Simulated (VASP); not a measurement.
# SnH8N2Cl6 (Panichiite) (Fm-3m) in VASP: single point with PBE

Aim: the single point of SnH8N2Cl6 (Panichiite) with PBE.

All numbers are computed with VASP 6.6.1; they aren't measurements. Logs are shortened: lines on timing, memory, paths and dates and some standing lists are left out, and cuts for length are marked.

## (1) The undisturbed crystal

The structure is cubic, space group Fm-3m (No. 225). The conventional cell has a = 10.064 Å, b = 10.064 Å, c = 10.064 Å, α = 90.00°, β = 90.00°, γ = 90.00°. Sn (site symmetry m-3m) has 6 Cl at 2.43 Å as nearest neighbours. H (site symmetry 3m) is surrounded by 1 N at 0.99 Å. N (site symmetry -43m) has 4 H at 0.99 Å as nearest neighbours. Cl (site symmetry 4mm) is surrounded by 1 Sn at 2.43 Å.

## (2) Single point, PBE (ions relaxed at fixed cell)

Contents of INCAR:

```
SYSTEM = SnH8N2Cl6
PREC = Accurate
ENCUT = 520
EDIFF = 1E-6
ISMEAR = -1
SIGMA = 0.02
LREAL = Auto
LASPH = .True.
NELM = 80
ALGO = Fast
ISIF = 2
LWAVE = .False.
LCHARG = .False.
GGA = PE
NBANDS = 51
```

Contents of KPOINTS:

```
regular mesh
0
Gamma
  5 5 5
  0 0 0
```

Contents of POSCAR:

```
SnH8N2Cl6
1.0
    0.0000000000      5.0320000000      5.0320000000
    5.0320000000      0.0000000000      5.0320000000
    5.0320000000      5.0320000000      0.0000000000
Sn H N Cl
1 8 2 6
Direct
    0.0000000000      0.0000000000      0.0000000000
    0.3092022321      0.3092022321      0.3092022321
    0.9276066963      0.6907977679      0.6907977679
    0.3092022321      0.3092022321      0.0723933037
    0.6907977679      0.9276066963      0.6907977679
    0.0723933037      0.3092022321      0.3092022321
    0.6907977679      0.6907977679      0.6907977679
    0.3092022321      0.0723933037      0.3092022321
    0.6907977679      0.6907977679      0.9276066963
    0.2500000000      0.2500000000      0.2500000000
    0.7500000000      0.7500000000      0.7500000000
    0.2448898500      0.7551101500      0.2448898500
    0.2448898500      0.7551101500      0.7551101500
    0.7551101500      0.2448898500      0.7551101500
    0.7551101500      0.2448898500      0.2448898500
    0.2448898500      0.2448898500      0.7551101500
    0.7551101500      0.7551101500      0.2448898500
```

Potentials or basis: VASP PAW PBE potentials, release 64 (Sn_d, H, N, Cl).

On the command line:

```bash
cat potpaw_PBE.64/Sn_d/POTCAR potpaw_PBE.64/H/POTCAR potpaw_PBE.64/N/POTCAR potpaw_PBE.64/Cl/POTCAR > POTCAR
mpirun -np 1 vasp_std > vasp.out
```

OUTCAR:

```text
SYSTEM = SnH8N2Cl6
   PREC = Accurate
   ENCUT = 520
   EDIFF = 1E-6
   ISMEAR = -1
   LREAL = Auto
   LASPH = .True.
   NELM = 80
   ISIF = 2
   GGA = PE

 ion  position               nearest neighbor table
   1  0.000  0.000  0.000-  12 2.46  13 2.46  14 2.46  15 2.46  16 2.46  17 2.46
   2  0.309  0.309  0.309-  10 1.03
   3  0.928  0.691  0.691-  11 1.03
   4  0.309  0.309  0.072-  10 1.03
   5  0.691  0.928  0.691-  11 1.03
   6  0.072  0.309  0.309-  10 1.03
   7  0.691  0.691  0.691-  11 1.03
   8  0.309  0.072  0.309-  10 1.03
   9  0.691  0.691  0.928-  11 1.03
  10  0.250  0.250  0.250-   2 1.03   4 1.03   6 1.03   8 1.03
  11  0.750  0.750  0.750-   7 1.03   5 1.03   3 1.03   9 1.03
  12  0.245  0.755  0.245-   1 2.46
  13  0.245  0.755  0.755-   1 2.46
  14  0.755  0.245  0.755-   1 2.46
  15  0.755  0.245  0.245-   1 2.46
  16  0.245  0.245  0.755-   1 2.46
  17  0.755  0.755  0.245-   1 2.46

  LATTYP: Found a face centered cubic cell.
 ALAT       =    10.0640000000

  Lattice vectors:

 A1 = (   0.0000000000,   5.0320000000,   5.0320000000)
 A2 = (   5.0320000000,   0.0000000000,   5.0320000000)
 A3 = (   5.0320000000,   5.0320000000,   0.0000000000)

Analysis of symmetry for initial positions (statically):
=====================================================================
 Subroutine PRICEL returns:
 Original cell was already a primitive cell.

 Routine SETGRP: Setting up the symmetry group for a
 face centered cubic supercell.

 Subroutine GETGRP returns: Found 48 space group operations
 (whereof 48 operations were pure point group operations)
 out of a pool of 48 trial point group operations.

The static configuration has the point symmetry O_h .

Analysis of symmetry for dynamics (positions and initial velocities):
=====================================================================
 Subroutine PRICEL returns:
 Original cell was already a primitive cell.

 Routine SETGRP: Setting up the symmetry group for a
 face centered cubic supercell.

 Subroutine GETGRP returns: Found 48 space group operations
 (whereof 48 operations were pure point group operations)
 out of a pool of 48 trial point group operations.

The dynamic configuration has the point symmetry O_h .

 Subroutine INISYM returns: Found 48 space group operations
 (whereof 48 operations are pure point group operations),
 and found     1 'primitive' translations

----------------------------------------------------------------------------------------

                                     Primitive cell

  volume of cell :     254.8308

  direct lattice vectors                    reciprocal lattice vectors
     0.000000000  5.032000000  5.032000000    -0.099364070  0.099364070  0.099364070
     5.032000000  0.000000000  5.032000000     0.099364070 -0.099364070  0.099364070
     5.032000000  5.032000000  0.000000000     0.099364070  0.099364070 -0.099364070

  length of vectors
     7.116322646  7.116322646  7.116322646     0.172103618  0.172103618  0.172103618

  position of ions in fractional coordinates (direct lattice)
     0.000000000  0.000000000  0.000000000
     0.309202232  0.309202232  0.309202232
     0.927606696  0.690797768  0.690797768
     0.309202232  0.309202232  0.072393304
     0.690797768  0.927606696  0.690797768
     0.072393304  0.309202232  0.309202232
[... 9 lines left out ...]
     0.244889850  0.244889850  0.755110150
     0.755110150  0.755110150  0.244889850

  ion indices of the primitive-cell ions
   primitive index   ion index
                 1           1
                 2           2
                 3           3
                 4           4
                 5           5
                 6           6
[... 9 lines left out ...]
                16          16
                17          17

----------------------------------------------------------------------------------------

 KPOINTS: regular mesh

Automatic generation of k-mesh.
 Grid dimensions read from file:
 generate k-points for:    5    5    5

 Generating k-lattice:

  Cartesian coordinates                     Fractional coordinates (reciprocal lattice)
    -0.019872814  0.019872814  0.019872814     0.200000000  0.000000000  0.000000000
     0.019872814 -0.019872814  0.019872814     0.000000000  0.200000000  0.000000000
     0.019872814  0.019872814 -0.019872814     0.000000000  0.000000000  0.200000000

  Length of vectors
     0.034420724  0.034420724  0.034420724

  Shift w.r.t. Gamma in fractional coordinates (k-lattice)
     0.000000000  0.000000000  0.000000000

 Subroutine IBZKPT returns following result:
 ===========================================

 Found     10 irreducible k-points:

 Following reciprocal coordinates:
            Coordinates               Weight
  0.000000  0.000000  0.000000      1.000000
  0.200000  0.000000  0.000000      8.000000
  0.400000  0.000000  0.000000      8.000000
  0.200000  0.200000  0.000000      6.000000
  0.400000  0.200000  0.000000     24.000000
 -0.400000  0.200000  0.000000     24.000000
 -0.200000  0.200000  0.000000     12.000000
  0.400000  0.400000  0.000000      6.000000
 -0.400000  0.400000  0.000000     12.000000
 -0.400000  0.400000  0.200000     24.000000
   k-points           NKPTS =     10   k-points in BZ     NKDIM =     10   number of bands    NBANDS=     51
   number of dos      NEDOS =    301   number of ions     NIONS =     17
   total plane-waves  NPLWV = 157464
   dimension x,y,z NGX =    54 NGY =   54 NGZ =   54
   dimension x,y,z NGXF=   108 NGYF=  108 NGZF=  108
   ions per type =               1   8   2   6
   NGX,Y,Z   is equivalent  to a cutoff of  12.62, 12.62, 12.62 a.u.
   NGXF,Y,Z  is equivalent  to a cutoff of  25.23, 25.23, 25.23 a.u.
 SYSTEM =  SnH8N2Cl6
   PREC   = accura    normal or accurate (medium, high low for compatibility)
   ISTART =      0    job   : 0-new  1-cont  2-samecut
   ICHARG =      2    charge: 1-file 2-atom 10-const
   ISPIN  =      1    spin polarized calculation?
   LNONCOLLINEAR =      F non collinear calculations
   LSORBIT =      F    spin-orbit coupling
   LASPH  =      T    aspherical Exc in radial PAW
   ENCUT  =  520.0 eV  38.22 Ry    6.18 a.u.  13.23 13.23 13.23*2*pi/ulx,y,z
   NELM   =     80;   NELMIN=  2; NELMDL= -5     # of ELM steps
   EDIFF  = 0.1E-05   stopping-criterion for ELM
   LREAL  =      T    real-space projection
   EDIFFG = 0.1E-04   stopping-criterion for IOM
   NSW    =      0    number of steps for IOM
   IBRION =     -1    ionic relax: 0-MD 1-quasi-New 2-CG
   NFREE  =      0    steps in history (QN), initial steepest desc. (CG)
   ISIF   =      2    stress and relaxation
   ISYM   =      2    0-nonsym 1-usesym 2-fastsym
   POTIM  = 0.5000    time-step for ionic-motion
   TEBEG  =    0.0;   TEEND  =   0.0 temperature during run
   PSTRESS=    0.0 pullay stress
   NELECT =      74.0000    total number of electrons
   NUPDOWN=      -1.0000    fix difference up-down
   EMIN   =  10.00;   EMAX   =-10.00  energy-range for DOS
   EFERMI =   0.00;   METHOD = LEGACY
   ISMEAR =    -1;   SIGMA  =   0.02  broadening in eV -4-tet -1-fermi 0-gaus
   EFERMI_NEDOS =   21; number of points for ismear=-14 and -15
   IALGO  =     68    algorithm
   IMIX   =      4    mixing-type and parameters
     AMIX     =   0.40;   BMIX     =  1.00
     AMIX_MAG =   1.60;   BMIX_MAG =  1.00
  volume/ion in A,a.u.               =      14.99       101.16
  Fermi-wavevector in a.u.,A,eV,Ry     =   1.084097  2.048646 15.990466  1.175266
  Thomas-Fermi vector in A             =   2.220179
   LORBIT       =      0    0 simple, 1 ext, 2 COOP (PROOUT), +10 PAW based schemes
   GGA     = PE    functional components
   LHFCALC =     F    Hartree Fock is set to
   AEXX    =    0.0000 exact exchange contribution
   IVDW    =     0    specifies the selected vdW correction
   LEPSILON=     F    determine dielectric tensor
   LRPA    =     F    only Hartree local field effects (RPA)
 non-spin polarized calculation
 RMM-DIIS sequential band-by-band and
  energy-cutoff  :      520.00
  volume of cell :      254.83
 maximum number of plane-waves:      6895
 NGX is ok and might be reduce to    54
   NGX = 27   NGY = 27   NGZ = 27

 number of electron      74.0000016 magnetization

 Free energy of the ion-electron system (eV)
  ---------------------------------------------------
  ext. energy  EPLUGINS =         0.00000000
  ---------------------------------------------------
  free energy    TOTEN  =       -71.04044842 eV

  energy without entropy =      -71.04044842  energy(sigma->0) =      -71.04044842

 E-fermi :   0.5633     XC(G=0):  -8.2578

 val. band max:        0.1205484030   @ k =   0.0000   0.0000   0.0000
 cond. band min:       2.3945146648   @ k =   0.0000   0.0000   0.0000
 fundamental gap:      2.2739662618
 Fermi energy:         0.5632989878

 k-point     1 :       0.0000    0.0000    0.0000
  band No.  band energies     occupation
      1     -20.3451      2.00000
      2     -20.3451      2.00000
      3     -20.1986      2.00000
      4     -20.1986      2.00000
      5     -20.1986      2.00000
      6     -17.9182      2.00000
[... 41 lines left out ...]
     48       8.0620      0.00000
     49       9.0290      0.00000

 k-point     2 :       0.2000    0.0000    0.0000
  band No.  band energies     occupation
      1     -20.3451      2.00000
      2     -20.3451      2.00000
      3     -20.1986      2.00000
      4     -20.1986      2.00000
      5     -20.1986      2.00000
      6     -17.9151      2.00000
[... 41 lines left out ...]
     48       8.3604      0.00000
     49       8.8257      0.00000

 k-point     3 :       0.4000    0.0000    0.0000
  band No.  band energies     occupation
      1     -20.3452      2.00000
      2     -20.3452      2.00000
      3     -20.1986      2.00000
      4     -20.1986      2.00000
      5     -20.1986      2.00000
      6     -17.9080      2.00000
[... 353 lines left out ...]
     48       9.1165      0.00000
     49       9.2335      0.00000

 k-point    10 :      -0.4000    0.4000    0.2000
  band No.  band energies     occupation
      1     -20.3453      2.00000
      2     -20.3451      2.00000
      3     -20.1986      2.00000
      4     -20.1986      2.00000
      5     -20.1986      2.00000
      6     -17.9054      2.00000
[... 41 lines left out ...]
     48       9.0141      0.00000
     49       9.1885      0.00000
 [bands above 49 left out]

------------------------ aborting loop because EDIFF is reached ----------------------------------------

  FORCE on cell =-STRESS in cart. coord.  units (eV):
  Direction    XX          YY          ZZ          XY          YZ          ZX
  --------------------------------------------------------------------------------------
  -------------------------------------------------------------------------------------
  Total        1.3730210      1.3730210      1.3730210      0.0000000      0.0000000      0.0000000
  in kB        8.6324860      8.6324860      8.6324860      0.0000000      0.0000000      0.0000000
  external PRESSURE =       8.6324860 kB  Pullay stress =       0.0000000 kB

 VOLUME and BASIS-vectors are now :
 -----------------------------------------------------------------------------
  energy-cutoff  :      520.00
  volume of cell :      254.83
      direct lattice vectors                 reciprocal lattice vectors
     0.000000000  5.032000000  5.032000000    -0.099364070  0.099364070  0.099364070
     5.032000000  0.000000000  5.032000000     0.099364070 -0.099364070  0.099364070
     5.032000000  5.032000000  0.000000000     0.099364070  0.099364070 -0.099364070

 POSITION                                       TOTAL-FORCE (eV/Angst)
 -----------------------------------------------------------------------------------
      0.00000      0.00000      0.00000         0.000000     -0.000000      0.000000
      3.11181      3.11181      3.11181         0.005226      0.005226      0.005226
      6.95219      8.14381      8.14381        -0.005226      0.005226      0.005226
      1.92019      1.92019      3.11181        -0.005226     -0.005226      0.005226
      8.14381      6.95219      8.14381         0.005226     -0.005226      0.005226
      3.11181      1.92019      1.92019         0.005226     -0.005226     -0.005226
[... 9 lines left out ...]
      5.03200      5.03200      2.46457         0.000000     -0.000000      0.009181
      5.03200      5.03200      7.59943         0.000000     -0.000000     -0.009181
 -----------------------------------------------------------------------------------
    total drift:                                0.000000      0.000000      0.000000

  FREE ENERGIE OF THE ION-ELECTRON SYSTEM (eV)
  ---------------------------------------------------
  free  energy   TOTEN  =       -71.0404484244 eV

  energy  without entropy=      -71.0404484244  energy(sigma->0) =      -71.04044842
```

Run time: 7.8 min. Hardware: 1 thread of AMD EPYC 7R43 (Zen 3), shared host; peak memory 0.38 GiB.

What came out:

| Quantity | Value |
| --- | --- |
| Free energy | -71.0404 eV |
| Pressure | 0.9 GPa |
| Largest force | 0.009 eV/Å |
| Band gap on the k mesh | 2.27 eV, direct |

Forces on the atoms (eV/Å):
```
Sn   0.000  0.000  0.000
H    0.005  0.005  0.005
H   -0.005  0.005  0.005
H   -0.005 -0.005  0.005
H    0.005 -0.005  0.005
H    0.005 -0.005 -0.005
H   -0.005 -0.005 -0.005
H   -0.005  0.005 -0.005
H    0.005  0.005 -0.005
N    0.000  0.000  0.000
N    0.000  0.000  0.000
Cl   0.000  0.009  0.000
Cl  -0.009  0.000  0.000
Cl   0.000 -0.009  0.000
Cl   0.009  0.000  0.000
Cl   0.000  0.000  0.009
Cl   0.000  0.000 -0.009
```

Caveat: spin-orbit coupling is left out, which moves the levels of the heavy elements; an odd mesh through Γ misses points on the zone boundary, where band edges often lie.
